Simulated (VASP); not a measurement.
# BeCo (Pm-3m) in VASP: a series of runs

Runs on BeCo. Level: PBEsol. Tasks: single point.

Everything below comes from runs of VASP 6.6.1. Logs are shortened: lines on timing, memory, paths and dates and some standing lists are left out, and cuts for length are marked.

### 1 The cell of the first run

The structure is cubic, space group Pm-3m (No. 221). The conventional cell has a = 2.606 Å, b = 2.606 Å, c = 2.606 Å, α = 90.00°, β = 90.00°, γ = 90.00°. Be (site symmetry m-3m) has 8 Co at 2.26 Å and 6 Be at 2.61 Å within 3.0 Å. Within 3.0 Å of Co (site symmetry m-3m) lie 8 Be at 2.26 Å and 6 Co at 2.61 Å.

### 2 Single point, PBEsol, collinear spin, ferromagnetic start

The input, INCAR:

```
ALGO = Normal
EDIFF = 1E-7
ENCUT = 520
GGA = PS
ISIF = 2
ISMEAR = 1
ISPIN = 2
LASPH = True
LCHARG = False
LMAXMIX = 4
LORBIT = 11
LREAL = False
LWAVE = False
MAGMOM = 0 2.5
NBANDS = 16
NELM = 150
PREC = Accurate
SIGMA = 0.1
```

The input, KPOINTS:

```
k-points
0
Gamma
  9 9 9
```

The input, POSCAR:

```
BeCo
1.0
    2.6060000000      0.0000000000      0.0000000000
    0.0000000000      2.6060000000      0.0000000000
    0.0000000000      0.0000000000      2.6060000000
Be Co
1 1
Direct
    0.0000000000      0.0000000000      0.0000000000
    0.5000000000      0.5000000000      0.5000000000
```

Potentials or basis: VASP PAW PBE potentials, release 64 (Be, Co).

Run with:

```console
$ cat potpaw_PBE.64/Be/POTCAR potpaw_PBE.64/Co/POTCAR > POTCAR
$ mpirun -np 1 vasp_std > vasp.out
```

OUTCAR:

```text
EDIFF = 1E-7
   ENCUT = 520
   GGA = PS
   ISIF = 2
   ISMEAR = 1
   ISPIN = 2
   LASPH = True
   LORBIT = 11
   LREAL = False
   NELM = 150
   PREC = Accurate

 ion  position               nearest neighbor table
   1  0.000  0.000  0.000-   2 2.26   2 2.26   2 2.26   2 2.26   2 2.26   2 2.26   2 2.26   2 2.26

   2  0.500  0.500  0.500-   1 2.26   1 2.26   1 2.26   1 2.26   1 2.26   1 2.26   1 2.26   1 2.26

  LATTYP: Found a simple cubic cell.
 ALAT       =     2.6060000000

  Lattice vectors:

 A1 = (   2.6060000000,   0.0000000000,   0.0000000000)
 A2 = (   0.0000000000,   2.6060000000,   0.0000000000)
 A3 = (   0.0000000000,   0.0000000000,   2.6060000000)

Analysis of symmetry for initial positions (statically):
=====================================================================
 Subroutine PRICEL returns:
 Original cell was already a primitive cell.

 Routine SETGRP: Setting up the symmetry group for a
 simple cubic supercell.

 Subroutine GETGRP returns: Found 48 space group operations
 (whereof 48 operations were pure point group operations)
 out of a pool of 48 trial point group operations.

The static configuration has the point symmetry O_h .

Analysis of symmetry for dynamics (positions and initial velocities):
=====================================================================
 Subroutine PRICEL returns:
 Original cell was already a primitive cell.

 Routine SETGRP: Setting up the symmetry group for a
 simple cubic supercell.

 Subroutine GETGRP returns: Found 48 space group operations
 (whereof 48 operations were pure point group operations)
 out of a pool of 48 trial point group operations.

The dynamic configuration has the point symmetry O_h .

Analysis of structural, dynamic, and magnetic symmetry:
=====================================================================
 Subroutine PRICEL returns:
 Original cell was already a primitive cell.

 Routine SETGRP: Setting up the symmetry group for a
 simple cubic supercell.

 Subroutine GETGRP returns: Found 48 space group operations
 (whereof 48 operations were pure point group operations)
 out of a pool of 48 trial point group operations.

The overall configuration has the point symmetry O_h .

 Subroutine INISYM returns: Found 48 space group operations
 (whereof 48 operations are pure point group operations),
 and found     1 'primitive' translations

----------------------------------------------------------------------------------------

                                     Primitive cell

  volume of cell :      17.6980

  direct lattice vectors                    reciprocal lattice vectors
     2.606000000  0.000000000  0.000000000     0.383729854  0.000000000  0.000000000
     0.000000000  2.606000000  0.000000000     0.000000000  0.383729854  0.000000000
     0.000000000  0.000000000  2.606000000     0.000000000  0.000000000  0.383729854

  length of vectors
     2.606000000  2.606000000  2.606000000     0.383729854  0.383729854  0.383729854

  position of ions in fractional coordinates (direct lattice)
     0.000000000  0.000000000  0.000000000
     0.500000000  0.500000000  0.500000000

  ion indices of the primitive-cell ions
   primitive index   ion index
                 1           1
                 2           2

----------------------------------------------------------------------------------------

 KPOINTS: k-points

Automatic generation of k-mesh.
 Grid dimensions read from file:
 generate k-points for:    9    9    9

 Generating k-lattice:

  Cartesian coordinates                     Fractional coordinates (reciprocal lattice)
     0.042636650  0.000000000  0.000000000     0.111111111  0.000000000  0.000000000
     0.000000000  0.042636650  0.000000000     0.000000000  0.111111111  0.000000000
     0.000000000  0.000000000  0.042636650     0.000000000  0.000000000  0.111111111

  Length of vectors
     0.042636650  0.042636650  0.042636650

  Shift w.r.t. Gamma in fractional coordinates (k-lattice)
     0.000000000  0.000000000  0.000000000

 Subroutine IBZKPT returns following result:
 ===========================================

 Found     35 irreducible k-points:

 Following reciprocal coordinates:
            Coordinates               Weight
  0.000000  0.000000  0.000000      1.000000
  0.111111  0.000000  0.000000      6.000000
  0.222222  0.000000  0.000000      6.000000
  0.333333  0.000000  0.000000      6.000000
  0.444444  0.000000  0.000000      6.000000
  0.111111  0.111111  0.000000     12.000000
[... 16 lines left out ...]
  0.333333  0.333333  0.111111     24.000000
  0.444444  0.333333  0.111111     48.000000
 [... further k-points ...]
   k-points           NKPTS =     35   k-points in BZ     NKDIM =     35   number of bands    NBANDS=     16
   number of dos      NEDOS =    301   number of ions     NIONS =      2
   total plane-waves  NPLWV =   8000
   dimension x,y,z NGX =    20 NGY =   20 NGZ =   20
   dimension x,y,z NGXF=    40 NGYF=   40 NGZF=   40
   ions per type =               1   1
   NGX,Y,Z   is equivalent  to a cutoff of  12.76, 12.76, 12.76 a.u.
   NGXF,Y,Z  is equivalent  to a cutoff of  25.52, 25.52, 25.52 a.u.
 SYSTEM =  unknown system
   PREC   = accura    normal or accurate (medium, high low for compatibility)
   ISTART =      0    job   : 0-new  1-cont  2-samecut
   ICHARG =      2    charge: 1-file 2-atom 10-const
   ISPIN  =      2    spin polarized calculation?
   LNONCOLLINEAR =      F non collinear calculations
   LSORBIT =      F    spin-orbit coupling
   LASPH  =      T    aspherical Exc in radial PAW
   ENCUT  =  520.0 eV  38.22 Ry    6.18 a.u.   4.85  4.85  4.85*2*pi/ulx,y,z
   NELM   =    150;   NELMIN=  2; NELMDL= -5     # of ELM steps
   EDIFF  = 0.1E-06   stopping-criterion for ELM
   LREAL  =      F    real-space projection
   EDIFFG = 0.1E-05   stopping-criterion for IOM
   NSW    =      0    number of steps for IOM
   IBRION =     -1    ionic relax: 0-MD 1-quasi-New 2-CG
   NFREE  =      0    steps in history (QN), initial steepest desc. (CG)
   ISIF   =      2    stress and relaxation
   ISYM   =      2    0-nonsym 1-usesym 2-fastsym
   POTIM  = 0.5000    time-step for ionic-motion
   TEBEG  =    0.0;   TEEND  =   0.0 temperature during run
   PSTRESS=    0.0 pullay stress
   NELECT =      11.0000    total number of electrons
   NUPDOWN=      -1.0000    fix difference up-down
   EMIN   =  10.00;   EMAX   =-10.00  energy-range for DOS
   EFERMI =   0.00;   METHOD = LEGACY
   ISMEAR =     1;   SIGMA  =   0.10  broadening in eV -4-tet -1-fermi 0-gaus
   EFERMI_NEDOS =   21; number of points for ismear=-14 and -15
   IALGO  =     38    algorithm
   IMIX   =      4    mixing-type and parameters
     AMIX     =   0.40;   BMIX     =  1.00
     AMIX_MAG =   1.60;   BMIX_MAG =  1.00
  volume/ion in A,a.u.               =       8.85        59.72
  Fermi-wavevector in a.u.,A,eV,Ry     =   1.397112  2.640159 26.557522  1.951923
  Thomas-Fermi vector in A             =   2.520400
   LORBIT       =     11    0 simple, 1 ext, 2 COOP (PROOUT), +10 PAW based schemes
   GGA     = PS    functional components
   LHFCALC =     F    Hartree Fock is set to
   AEXX    =    0.0000 exact exchange contribution
   IVDW    =     0    specifies the selected vdW correction
   LEPSILON=     F    determine dielectric tensor
   LRPA    =     F    only Hartree local field effects (RPA)
 spin polarized calculation
 Methfessel and Paxton  Order N= 1 SIGMA  =   0.10
  energy-cutoff  :      520.00
  volume of cell :       17.70
 maximum number of plane-waves:       488
 NGX is ok and might be reduce to    20
   NGX =  9   NGY =  9   NGZ =  9

 number of electron      10.9999998 magnetization       0.3741349

 Free energy of the ion-electron system (eV)
  ---------------------------------------------------
  ext. energy  EPLUGINS =         0.00000000
  ---------------------------------------------------
  free energy    TOTEN  =       -12.36162560 eV

  energy without entropy =      -12.36139104  energy(sigma->0) =      -12.36154742

 E-fermi :   8.6379     XC(G=0): -12.6022

 val. band max:        8.6290919659   @ k =   0.1111   0.1111   0.0000
 cond. band min:       8.6669096456   @ k =   0.3333   0.1111   0.1111
 fundamental gap:      0.0378176797
 Fermi energy:         8.6379168222

 spin component 1

 k-point     1 :       0.0000    0.0000    0.0000
  band No.  band energies     occupation
      1      -0.8635      1.00000
      2       5.8814      1.00000
      3       5.8814      1.00000
      4       8.3902      1.00128
      5       8.3902      1.00128
      6       8.3902      1.00128
[... 8 lines left out ...]
     15      37.7993      0.00000
     16      39.7005      0.00000
[... 419 lines left out ...]
 k-point    24 :       0.4444    0.3333    0.1111
  band No.  band energies     occupation
      1       4.2153      1.00000
      2       5.2690      1.00000
      3       6.5080      1.00000
      4       7.0349      1.00000
      5       7.9439      1.00000
      6       8.3768      1.00069
[... 8 lines left out ...]
     15      36.5578      0.00000
     16      37.7205      0.00000

 [... further k-points ...]

 spin component 2

 k-point     1 :       0.0000    0.0000    0.0000
  band No.  band energies     occupation
      1      -0.8456      1.00000
      2       6.1223      1.00000
      3       6.1223      1.00000
      4       8.8505     -0.00522
      5       8.8505     -0.00521
      6       8.8505     -0.00521
[... 8 lines left out ...]
     15      37.8706      0.00000
     16      39.7166      0.00000
[... 419 lines left out ...]
 k-point    24 :       0.4444    0.3333    0.1111
  band No.  band energies     occupation
      1       4.3359      1.00000
      2       5.4227      1.00000
      3       6.7482      1.00000
      4       7.3089      1.00000
      5       8.3313      1.00006
      6       8.6753      0.20710
[... 8 lines left out ...]
     15      36.6037      0.00000
     16      37.8146      0.00000

 [... further k-points ...]
[... 5 lines left out ...]
  --------------------------------------------------------------------------------------
  -------------------------------------------------------------------------------------
  Total       -0.9875584     -0.9875584     -0.9875584     -0.0000000      0.0000000     -0.0000000
  in kB      -89.4025955    -89.4025955    -89.4025955     -0.0000000      0.0000000     -0.0000000
  external PRESSURE =     -89.4025955 kB  Pullay stress =       0.0000000 kB

 VOLUME and BASIS-vectors are now :
 -----------------------------------------------------------------------------
  energy-cutoff  :      520.00
  volume of cell :       17.70
      direct lattice vectors                 reciprocal lattice vectors
     2.606000000  0.000000000  0.000000000     0.383729854  0.000000000  0.000000000
     0.000000000  2.606000000  0.000000000     0.000000000  0.383729854  0.000000000
     0.000000000  0.000000000  2.606000000     0.000000000  0.000000000  0.383729854

 POSITION                                       TOTAL-FORCE (eV/Angst)
 -----------------------------------------------------------------------------------
      0.00000      0.00000      0.00000         0.000000      0.000000      0.000000
      1.30300      1.30300      1.30300         0.000000      0.000000      0.000000
 -----------------------------------------------------------------------------------
    total drift:                               -0.000000      0.000000      0.000000

  FREE ENERGIE OF THE ION-ELECTRON SYSTEM (eV)
  ---------------------------------------------------
  free  energy   TOTEN  =       -12.3616256050 eV

  energy  without entropy=      -12.3613910368  energy(sigma->0) =      -12.36154742

 total charge

# of ion       s       p       d       tot
------------------------------------------
    1        0.452   0.715   0.000   1.167
    2        0.476   0.561   7.418   8.455
--------------------------------------------------
tot          0.928   1.275   7.418   9.622

 magnetization (x)

# of ion       s       p       d       tot
------------------------------------------
    1       -0.005  -0.012   0.000  -0.017
    2        0.000   0.005   0.385   0.390
--------------------------------------------------
tot         -0.005  -0.007   0.385   0.373
```

It took 22 s on 1 thread of AMD EPYC 7R13 (Zen 3), shared host; peak memory 0.11 GiB.

What came out:

| Item | Value |
| --- | --- |
| Free energy | -12.3616 eV |
| Pressure | -8.9 GPa |
| Net moment | 0.37 μB per cell |
| Site moments | Be -0.02; Co +0.39 μB |
| Valence electrons inside the program's atomic spheres | Be 1.17; Co 8.46 |

Levels at points of the mesh, in eV from the Fermi level:
Spin up:
```tsv
k point	band 3	band 4	band 5	band 6	band 7	band 8	band 9	band 10
(0.00, 0.00, 0.00)	-2.76	-0.25	-0.25	-0.25	7.67	7.67	7.67	15.16
```
Spin down:
```csv
k point,band 3,band 4,band 5,band 6,band 7,band 8
"(0.00, 0.00, 0.00)",-2.52,0.21,0.21,0.21,7.67,7.67
```

Caveat: the PAW data sets were made with another functional, which shifts forces and pressure a little.

(Part 1 of 2 ends here.)
